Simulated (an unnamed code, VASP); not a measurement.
## HfS2: VASP beside the unnamed code

One calculation is typed for both programs; each brings its own data sets. How far apart do they land? Of the first pair: The cell is taken from a series of runs on this material, whose earlier steps may have relaxed, scaled, displaced or heated it; both programs get it as it stands.

Program: the unnamed code. Level of theory: plane waves, with VASP 6.6.1 beside it; PBEsol and PBE, spin-orbit coupling. Results are calculated unless marked as measured.

### Step 1. Set-up

It takes space group P-3m1 (No. 164, trigonal). Conventional cell: a = 3.593 Å, b = 3.593 Å, c = 5.949 Å, α = 90.00°, β = 90.00°, γ = 120.00°. Nearest to Hf lie 6 S at 2.53 Å. S has 3 Hf at 2.53 Å nearest. Farther neighbours and most contacts between anions are not listed.

### Step 2. The unnamed code: relaxation of cell and atoms, PBEsol

The unnamed code runs on its PAW soft_1 files.

The relaxed volume is the usual yardstick between codes: in a stiff, nearly cubic crystal its relative difference is about their pressure difference at one cell divided by the bulk modulus.

input.yaml

```yaml
crystal:
  lattice:
    - [3.5930116341, 0.0, 0.0]
    - [-1.796505817, 3.1116393512, 0.0]
    - [0.0, 0.0, 5.9486477607]
  atoms:
    - { symbol: Hf, position: [0.0, 0.0, 0.0] }
    - { symbol: S, position: [0.6666666667, 0.3333333333, 0.756358181] }
    - { symbol: S, position: [0.3333333333, 0.6666666667, 0.243641819] }
kpoints:
  mp_grid: { grid: [9, 9, 4] }
hamiltonian:
  xc: pbesol
  pseudopotentials: { kind: paw, paw: { folder: soft_1 }, xc_functional: pbe }
scf:
  occupations: { method: fixed }
output:
  forces: true
  stress: true
  eigenvalues: true
relax:
  adjacent_minimum: "off"
  f_tol: 0.001
  max_steps: 60
  cell: { stress_tol: 0.01 }
```

Started as:

```console
$ dft run input.yaml --threads 8 --pin off --max-ram 16384MiB --backend cpu --events-out ev --progress --plain --runs-dir out
```

Numbers of over 12 decimals in the logs are rounded to 6 here.

The program printed:

```text
Engine: dft, aarch64-unknown-linux-gnu
Pseudopotentials: kind: paw
Pseudopotential: Hf, paw, valence charge 26, recommended cutoff 420 eV (normal), soft_1/Hf.paw
Pseudopotential: S, paw, valence charge 6, recommended cutoff 420 eV (normal), soft_1/S.paw
Functional definition: PBEsol
  exchange = pbesol_x
  correlation = pbesol_c
Crystal: 3 atoms, lattice volume = 66.507 Å³
Basis set: ecut = 420 eV, 1291 PW (Γ), exchange–correlation on 50×50×80 points (8 copies of the dense FFT grid, shifted against one another)
Bands: 23, of which v1, the nominal top of the filled ones, is band 19 counted from 1 (18 counted from 0)
Symmetry: 12 space group operations
Space group: P-3m1 (ITA 164), of the structure as read, at distance tolerance 4.1e-5 Å
k-points: 43 of 324
Non-local potential: Hf, projectors of the file, l = 0: 3, l = 1: 2, l = 2: 2, l = 3: 3
Non-local potential: S, projectors of the file, l = 0: 2, l = 1: 2, l = 2: 1
PAW form: soft (Blöchl's): semilocal exchange-correlation on the pseudo side does not see the compensation charge
PAW frozen core: Hf, regenerated for the run's functional, and the local potential with it (the file was generated under x = pbe(κ = 0.804, μ = 0.219515), c = pbe(β = 0.066725))
PAW frozen core: S, regenerated for the run's functional, and the local potential with it (the file was generated under x = pbe(κ = 0.804, μ = 0.219515), c = pbe(β = 0.066725))
PAW one-centre angular grid: Hf, 590 points (default); XC on 64 Gauss nodes
PAW one-centre angular grid: S, 110 points (default); XC on 64 Gauss nodes
Initial density: superposition of atomic densities (chi_scale 0.1, normalization cell, long waves kept (reshape's long-wave potential 0.08 eV rms))
Initial wavefunctions: pseudopotential atomic-orbital guess
Functional: x = pbesol(κ = 0.804, μ = 0.123457), c = pbesol(β = 0.046)
SCF iter   1: F=—  HF=-17375.164455 eV  |F-HF|=—  |Δ(HF+E_count)|=         —  Δρ=6.37e-2  dr2=8.47e0  ethr=3.10e-3  ⟨swp⟩=4.7  Hψ=3917  notcnv=0  defer=78
preconditioner: auto → Resta (q_TF=auto, 2.485 Å⁻¹)  ε∞=5.1  [insulator: Δε(μ)=0.342 eV  Ē_g=12.357 eV  n_scr=22 (ndim 8)  ℏωp=24.9 eV  f_vac=0.027  ε∞_Penn≈5.1]
SCF iter   2: F=—  HF=-17373.564493 eV  |F-HF|=—  |Δ(HF+E_count)|=    1.60e0  Δρ=2.33e-2  dr2=6.17e-1  ethr=3.10e-3  ⟨swp⟩=3.3  Hψ=2441  notcnv=0  defer=70
SCF iter   3: F=—  HF=-17373.379474 eV  |F-HF|=—  |Δ(HF+E_count)|=   1.85e-1  Δρ=1.19e-2  dr2=1.41e-1  ethr=1.62e-3  ⟨swp⟩=2.0  Hψ=1720  notcnv=0  defer=80
SCF iter   4: F=—  HF=-17373.347680 eV  |F-HF|=—  |Δ(HF+E_count)|=   3.18e-2  Δρ=5.56e-3  dr2=2.26e-2  ethr=3.71e-4  ⟨swp⟩=2.0  Hψ=1898  notcnv=0  defer=80
SCF iter   5: F=—  HF=-17373.346704 eV  |F-HF|=—  |Δ(HF+E_count)|=   9.76e-4  Δρ=1.88e-3  dr2=2.63e-3  ethr=5.96e-5  ⟨swp⟩=2.0  Hψ=1711  notcnv=0  defer=83
SCF iter   6: F=—  HF=-17373.347675 eV  |F-HF|=—  |Δ(HF+E_count)|=   9.70e-4  Δρ=4.37e-4  dr2=1.77e-4  ethr=6.93e-6  ⟨swp⟩=2.0  Hψ=1694  notcnv=0  defer=83
SCF iter   7: F=—  HF=-17373.347909 eV  |F-HF|=—  |Δ(HF+E_count)|=   2.34e-4  Δρ=1.12e-4  dr2=1.67e-5  ethr=4.65e-7  ⟨swp⟩=2.0  Hψ=1811  notcnv=0  defer=62
SCF iter   8: F=—  HF=-17373.347929 eV  |F-HF|=—  |Δ(HF+E_count)|=   2.02e-5  Δρ=2.86e-5  dr2=5.91e-7  ethr=4.40e-8  ⟨swp⟩=2.0  Hψ=1632  notcnv=0  defer=31
SCF iter   9: F=-17373.347930 eV  HF=-17373.347930 eV  |F-HF|=8.12e-8  |Δ(HF+E_count)|=   9.42e-7  Δρ=8.43e-6  dr2=6.33e-8  ethr=2.63e-10  ⟨swp⟩=10.6  Hψ=6007  notcnv=0
SCF 1 converged in 9 iterations: F = -17373.347930 eV  dr2 = 6.33e-8
  greatest PAW one-centre occupation: 0.998 electrons in one spin orbital (limit 2), on the Hf atom at site 0 (counted from 0), in its partial waves of l = 0
relax step   1: F+E_penalty+E_count = -17373.34793030 eV  Δ(F+E_penalty+E_count) = +0.000e0 eV  max|allowed force component| = 1.156e-3 eV/Å  Δτ_max = 0.0000 Å  P = -0.005 GPa  Ω = 66.507 Å³  (9 SCF iters, dr2 threshold 1.00e-7 eV, accepted)
[...]
relax step   2: F+E_penalty+E_count = -17373.34793141 eV  Δ(F+E_penalty+E_count) = -1.108e-6 eV  max|allowed force component| = 1.600e-3 eV/Å  Δτ_max = 0.0001 Å  P = +0.001 GPa  Ω = 66.504 Å³  energy of the carried Pulay correction = +7.402e-7 eV  (5 SCF iters, dr2 threshold 6.28e-10 eV, accepted)
[...]
relax step   3: F+E_penalty+E_count = -17373.34793489 eV  Δ(F+E_penalty+E_count) = -3.479e-6 eV  max|allowed force component| = 3.572e-4 eV/Å  Δτ_max = 0.0003 Å  P = -0.000 GPa  Ω = 66.492 Å³  energy of the carried Pulay correction = +3.685e-6 eV  (6 SCF iters, dr2 threshold 1.60e-10 eV, accepted)
[...]
relax step   4: F+E_penalty+E_count = -17373.34793040 eV  Δ(F+E_penalty+E_count) = +4.483e-6 eV  max|allowed force component| = 3.621e-4 eV/Å  Δτ_max = 0.0000 Å  P = -0.000 GPa  Ω = 66.492 Å³  stress off target by 8.88e-4 GPa  SCF on the basis re-selected at this cell (its energy is not comparable with the rows above)  (10 SCF iters)
basis re-selected at this cell: Δ(F+E_penalty+E_count) = +4.483e-6 eV, ΔP = -0.000 GPa vs the last step (what re-selecting the basis moved, of the pressure what is left beyond the Pulay correction that the steps carried, after the strain that the cell walked since its last selection, with what the two solves' SCF thresholds leave and, on support functions, any second-order correction that the steps lacked; it is no m [...]
SCF converged after 10 iterations
Free energy (F): -17373.347930 eV
Harris-Foulkes:  -17373.347930 eV  (|F-HF|=3.64e-12)
Internal energy: -17373.347930 eV  (E = F + TS)
E sigma→0 (E₀):  -17373.347930 eV
Fermi energy:    8.439657 eV
--- Per-component energies (eV) ---
  E_band       = -229.795484
  E_kinetic    = 616.979643
  E_local      = -9558.069309  (includes V_loc(G=0)·N_el)
  E_nonlocal   = 137.265592
  E_hartree    = 4537.685024
  E_xc         = -440.157651
  E_vxc        = -419.158860  (∫ρ·V_xc dr)
  E_paw        = -8761.493597  (= ΣΔE_a)
  E_vpaw       = -82.182661  (= ΣTr[D̂ρ^β])
  E_aug_tail   = 0.000090  (compensation charges beyond the density's cutoff)
  E_ewald      = -3906.932677
  E_core_change = 1.374955  (= ΣΔE_core)
  E_smearing   = -0.000000  (= −TS)
  E_closure    = -0.000000  (closes the sum)
  Σ components = -17373.347930   (vs F -17373.347930, Δ=0.00e0)
--- Forces (eV/Å), atoms counted from 1 ---
  atom   1  Hf     0.00000000    -0.00000000     0.00000000
  atom   2  S     -0.00000000    -0.00000000    -0.00036212
  atom   3  S      0.00000000     0.00000000     0.00036212
  max |Σ_I F_I| component: 9.25e-18 eV/Å
--- Stress (GPa, compression-positive) ---
       -0.000216      -0.000000      -0.000000
       -0.000000      -0.000216      -0.000000
        0.000000      -0.000000      -0.000888
  P = ⅓ Tr σ = -0.0004 GPa (-0.004 kbar)
--- Band table (eV; the first three rows and the last of 43) ---
  k-point 0: bands = [... 15 lower, 5.6636, 8.4045, 8.4391, 8.4391, 10.3797, 10.3797, 10.9368, 13.8838]
  k-point 1: bands = [... 15 lower, 5.6810, 7.5214, 8.3777, 8.3777, 10.3601, 10.3601, 11.1772, 14.0828]
  k-point 2: bands = [... 15 lower, 5.6989, 6.5687, 8.3175, 8.3175, 10.3404, 10.3404, 11.2844, 14.2951]
  k-point 42: bands = [... 15 lower, 4.6486, 6.2082, 6.5678, 6.5678, 11.2261, 11.7451, 11.7451, 14.7420]
--- Relaxed structure (3 steps of the walk, 3 accepted, 1 SCFs on fresh bases) ---
  F+E_penalty+E_count = -17373.34793040 eV   max|allowed force component| = 3.621e-4 eV/Å   (the final SCF, on the basis selected at the relaxed cell)
  cell:  # Å, volume = 66.4915 Å³
    - [3.593152, -2.886856197726324e-11, 0]
    - [-1.796576, 3.111761, 0]
    - [0, 0, 5.946814]
  atoms:
    - { symbol: Hf, position: [0, 0, 0] }
    - { symbol: S, position: [0.666667, 0.333333, 0.756318] }
    - { symbol: S, position: [0.333333, 0.666667, 0.243682] }
```

The job ended after 3.1 s (8 threads of Arm Neoverse V1, shared host; peak memory 0.45 GiB).

In the SCF lines HF is the Harris–Foulkes energy and dr2 the Hartree energy of the density residual, in eV; the loop may stop once dr2 is under the threshold and the program's other checks hold. Hψ counts applications of the Hamiltonian.

### Step 3. VASP: relaxation of cell and atoms, PBEsol

The same cell, functional and mesh now go to VASP, with its own data sets.

Lines of VASP's logs that name or quote its potential files are left out.

INCAR

```
SYSTEM = HfS2
PREC = Accurate
ENCUT = 500
EDIFF = 1E-07
NELM = 120
ISMEAR = 0
SIGMA = 0.01
LREAL = .FALSE.
ALGO = Normal
GGA = PS
NBANDS = 17
LASPH = .TRUE.
LORBIT = 11
LWAVE = .FALSE.
LCHARG = .FALSE.
ISIF = 3
IBRION = 2
NSW = 80
EDIFFG = -0.005
GGA_COMPAT = .FALSE.
NELMIN = 4
EFERMI = MIDGAP
KPAR = 2
```

POSCAR

```
HfS2
1.0
    3.5930120000      0.0000000000      0.0000000000
   -1.7965060000      3.1116390000      0.0000000000
    0.0000000000      0.0000000000      5.9486480000
Hf S
1 2
Direct
    0.0000000000      0.0000000000      0.0000000000
    0.6666666667      0.3333333333      0.7563580834
    0.3333333333      0.6666666667      0.2436417485
```

KPOINTS

```
Automatic mesh
0
Gamma
9 9 4
0 0 0
```

The projector-augmented-wave data sets are Hf_pv and S (PBE family, release 64).

Started as:

```console
$ mpirun -np 2 vasp_std
```

The program printed:

```text
[banner, memory and clock lines left out]
running    2 mpi-ranks, on    1 nodes
 distrk:  each k-point on    1 cores,    2 groups
 distr:  one band on    1 cores,    1 groups

 POSCAR found type information on POSCAR HfS
 POSCAR found :  2 types and       3 ions
|                                                                             |
|               ----> ADVICE to this user running VASP <----                  |
|                                                                             |
|     You enforced a specific xc type in the INCAR file but a different       |
|     [... a line on the potential file left out ...]
|     I HOPE YOU KNOW WHAT YOU ARE DOING!                                     |
|                                                                             |

 LDA part: xc-table for (Slater+PW92), standard interpolation
 POSCAR, INCAR and KPOINTS ok, starting setup
 FFT: planning ... GRIDC
 FFT: planning ... GRID_SOFT
 FFT: planning ... GRID
 WAVECAR not read
 entering main loop
       N       E                     dE             d eps       ncg     rms          rms(c)
DAV:   1     0.882282801983E+02    0.88228E+02   -0.10538E+04  1470   0.110E+03
DAV:   2    -0.205225464917E+02   -0.10875E+03   -0.10615E+03  1945   0.239E+02
DAV:   3    -0.256319793238E+02   -0.51094E+01   -0.50946E+01  1957   0.455E+01
DAV:   4    -0.256929038049E+02   -0.60924E-01   -0.60892E-01  2024   0.575E+00
DAV:   5    -0.256941696241E+02   -0.12658E-02   -0.12656E-02  2061   0.768E-01    0.521E+01
DAV:   6    -0.241853023545E+02    0.15089E+01   -0.40922E+00  1700   0.988E+00    0.378E+01
DAV:   7    -0.241284427721E+02    0.56860E-01   -0.16353E+00  1954   0.740E+00    0.319E+00
DAV:   8    -0.240677709229E+02    0.60672E-01   -0.26466E-01  1725   0.300E+00    0.193E+00
DAV:   9    -0.240647628557E+02    0.30081E-02   -0.30121E-02  1937   0.102E+00    0.688E-01
DAV:  10    -0.240648652194E+02   -0.10236E-03   -0.27689E-03  1816   0.287E-01    0.305E-01
DAV:  11    -0.240649141287E+02   -0.48909E-04   -0.19917E-04  1981   0.904E-02    0.274E-01
DAV:  12    -0.240648929451E+02    0.21184E-04   -0.72054E-05  1720   0.466E-02    0.247E-02
DAV:  13    -0.240648949615E+02   -0.20163E-05   -0.62711E-06  1983   0.154E-02    0.647E-03
DAV:  14    -0.240648950858E+02   -0.12429E-06   -0.31443E-07  1896   0.337E-03    0.419E-03
DAV:  15    -0.240648951113E+02   -0.25490E-07   -0.93870E-08  1458   0.184E-03
   1 F= -.24064895E+02 E0= -.24064895E+02  d E =-.240649E+02
[...]
2 F= -.24064440E+02 E0= -.24064440E+02  d E =0.454801E-03
[...]
3 F= -.24065349E+02 E0= -.24065349E+02  d E =-.453815E-03
[...]
4 F= -.24065349E+02 E0= -.24065349E+02  d E =-.453711E-03
 curvature:  -0.21 expect dE=-0.154E-05 dE for cont linesearch -0.105E-06
 ZBRENT: accuracy reached
 trial: gam=-0.01185 g(F)=  0.334E-05 g(S)=  0.408E-05 ort = 0.331E-04 (trialstep = 0.881E+00)
 search vector abs. value=  0.694E-05
 bond charge predicted
       N       E                     dE             d eps       ncg     rms          rms(c)
DAV:   1    -0.240653571554E+02   -0.82909E-05   -0.28053E-04  1506   0.106E-01    0.229E-02
DAV:   2    -0.240653541772E+02    0.29782E-05   -0.18447E-05  1957   0.243E-02    0.117E-02
DAV:   3    -0.240653536633E+02    0.51392E-06   -0.10270E-06  1849   0.654E-03    0.734E-03
DAV:   4    -0.240653533695E+02    0.29375E-06   -0.59354E-07  1940   0.517E-03    0.221E-03
DAV:   5    -0.240653533966E+02   -0.27014E-07   -0.34992E-08   802   0.137E-03
   5 F= -.24065353E+02 E0= -.24065353E+02  d E =-.457456E-05
 trial-energy change:   -0.000005  1 .order   -0.000005   -0.000006   -0.000004
 step:   2.1315(harm=  2.1315)  dis= 0.00067  next Energy=   -24.065356 (dE=-0.749E-05)
 reached required accuracy - stopping structural energy minimisation
```

OUTCAR, selected parts (step 3):

```text
ion  position               nearest neighbor table
   1  0.000  0.000  0.000-   3 2.53   3 2.53   3 2.53   2 2.53   2 2.53   2 2.53
   2  0.667  0.333  0.756-   1 2.53   1 2.53   1 2.53
   3  0.333  0.667  0.244-   1 2.53   1 2.53   1 2.53

  LATTYP: Found a hexagonal cell.
 ALAT       =     3.5930120000
 C/A-ratio  =     1.6556159568

 Subroutine GETGRP returns: Found 12 space group operations
 (whereof 12 operations were pure point group operations)

The static configuration has the point symmetry D_3d.

 Found     43 irreducible k-points:

   k-points           NKPTS =     43   k-points in BZ     NKDIM =     43   number of bands    NBANDS=     17

   dimension x,y,z NGX =    28 NGY =   28 NGZ =   48
   dimension x,y,z NGXF=    56 NGYF=   56 NGZF=   96

   ENCUT  =  500.0 eV  36.75 Ry    6.06 a.u.   6.55  6.55 10.85*2*pi/ulx,y,z

   NELECT =      22.0000    total number of electrons

 k-points in reciprocal lattice and weights: Automatic mesh
   0.00000000  0.00000000  0.00000000       0.003
   0.11111111  0.00000000  0.00000000       0.019
   0.22222222  0.00000000  0.00000000       0.019
   0.33333333  0.00000000  0.00000000       0.019
   0.44444444  0.00000000  0.00000000       0.019
   0.11111111  0.11111111  0.00000000       0.019
   0.22222222  0.11111111  0.00000000       0.037
   0.33333333  0.11111111  0.00000000       0.037
   0.44444444  0.11111111  0.00000000       0.019
[...]
0.33333333  0.22222222  0.50000000       0.037
   0.33333333  0.33333333  0.50000000       0.006

 average (electrostatic) potential at core
       1 -38.7585       2 -87.2393       3 -87.2393

 E-fermi :   3.7473

 k-point     1 :       0.0000    0.0000    0.0000
  band No.  band energies     occupation
    ...
      7       0.4993      2.00000
      8       0.4993      2.00000
      9       3.2120      2.00000
     10       3.2586      2.00000
     11       3.2586      2.00000
     12       5.2252      0.00000
     13       5.2252      0.00000
     14       5.7777      0.00000
     15       8.7645      0.00000
     16       8.7645      0.00000
    ...

 k-point     2 :       0.1111    0.0000    0.0000
  band No.  band energies     occupation
    ...
      7       0.3030      2.00000
      8       0.5771      2.00000
      9       2.3500      2.00000
     10       2.8979      2.00000
     11       3.2536      2.00000
     12       5.2176      0.00000
     13       5.6564      0.00000
     14       6.0153      0.00000
     15       8.3166      0.00000
     16       8.7447      0.00000
    ...

 k-point     3 :       0.2222    0.0000    0.0000
  band No.  band energies     occupation
    ...
      7       0.0025      2.00000
      8       0.7394      2.00000
      9       0.8536      2.00000
     10       2.3580      2.00000
     11       2.9475      2.00000
     12       4.8978      0.00000
     13       6.3568      0.00000
     14       6.5481      0.00000
     15       8.6171      0.00000
     16       8.9172      0.00000
    ...

  Total       -0.0077223     -0.0077223     -0.0037423      0.0000000      0.0000000     -0.0000000
  in kB       -0.1867867     -0.1867866     -0.0905172      0.0000000      0.0000000     -0.0000000
  external PRESSURE =      -0.1546969 kB  Pullay stress =       0.0000000 kB

  energy-cutoff  :      500.00
  volume of cell :       66.24
      direct lattice vectors                 reciprocal lattice vectors
     3.587717476  0.000000000  0.000000000     0.278728748  0.160924152 -0.000000000
    -1.793858738  3.107053811 -0.000000000    -0.000000000  0.321848304 -0.000000000
    -0.000000000  0.000000000  5.942181737    -0.000000000 -0.000000000  0.168288357

 POSITION                                       TOTAL-FORCE (eV/Angst)
 -----------------------------------------------------------------------------------
     -1.79386      3.10705      5.94218        -0.000000      0.000000      0.000000
      1.79386      1.03568      4.49522         0.000000     -0.000000     -0.003639
     -0.00000      2.07137      1.44696        -0.000000      0.000000      0.003639
 -----------------------------------------------------------------------------------
    total drift:                               -0.000000     -0.000000      0.000533

  FREE ENERGIE OF THE ION-ELECTRON SYSTEM (eV)
  ---------------------------------------------------
  free  energy   TOTEN  =       -24.0653533966 eV

  energy  without entropy=      -24.0653533966  energy(sigma->0) =      -24.06535340

 reached required accuracy - stopping structural energy minimisation

 total charge
# of ion       s       p       d       tot
------------------------------------------
    1        0.316   6.555   1.487   8.358
    2        1.337   2.411   0.000   3.748
    3        1.337   2.411   0.000   3.748
--------------------------------------------------
tot          2.990  11.376   1.487  15.854

[... 3 further parts left out ...]
```

CONTCAR:

```
HfS2
   1.00000000000000
     3.5877174764496025    0.0000000000000000    0.0000000000000000
    -1.7938587382248012    3.1070538110571038   -0.0000000000000000
    -0.0000000000000000    0.0000000000000000    5.9421817372604320
  Hf              S
     1     2
Direct
     0.0000000000000000    1.0000000000000000    1.0000000000000000
     0.6666666667000030    0.3333333332999970    0.7564931213681640
     0.3333333332999970    0.6666666667000030    0.2435067105318416
```

Harder data sets than Hf_pv exist (the GW ones), and pressures, volumes and forces can shift noticeably with them.

### Step 4. Differences

Known differences besides the potentials themselves: fixed occupations in the unnamed code, narrow Gaussian smearing in VASP; the data sets hold 38 valence electrons in the unnamed code (on its PAW soft_1 files) and 22 in VASP; the cutoff is 420 eV in the unnamed code and 500 eV in VASP; the unnamed code makes its cores anew for this functional, VASP keeps those of its PBE data sets; the unnamed code adds a Pulay correction to the stress that steers its cell, VASP none. Total energies have different zeros and are not compared.

Both answers:

```
                                         quantity  unnamed  VASP  difference
                                      volume (Å³)   66.49  66.24     +0.38 %
edge a after relaxation, in the typed setting (Å)   3.593  3.588     +0.15 %
edge c after relaxation, in the typed setting (Å)   5.947  5.942     +0.08 %
```

[end of part 1 of 2]

[Lines on the potential files, build, host, timing and source positions are cut from VASP's logs without a mark.]

[Logs are printed without paths, hosts, clocks, repeated set-up lines and the standing remarks that a program may print on its own settings, such as how far it seeks lower states.]

[Hosts, paths, dates, database ids (printed as entryN), source tags and the programs' standing remarks are cut or masked in the printed files.]

[VASP runs that did not converge can be left out without a line of their own.]
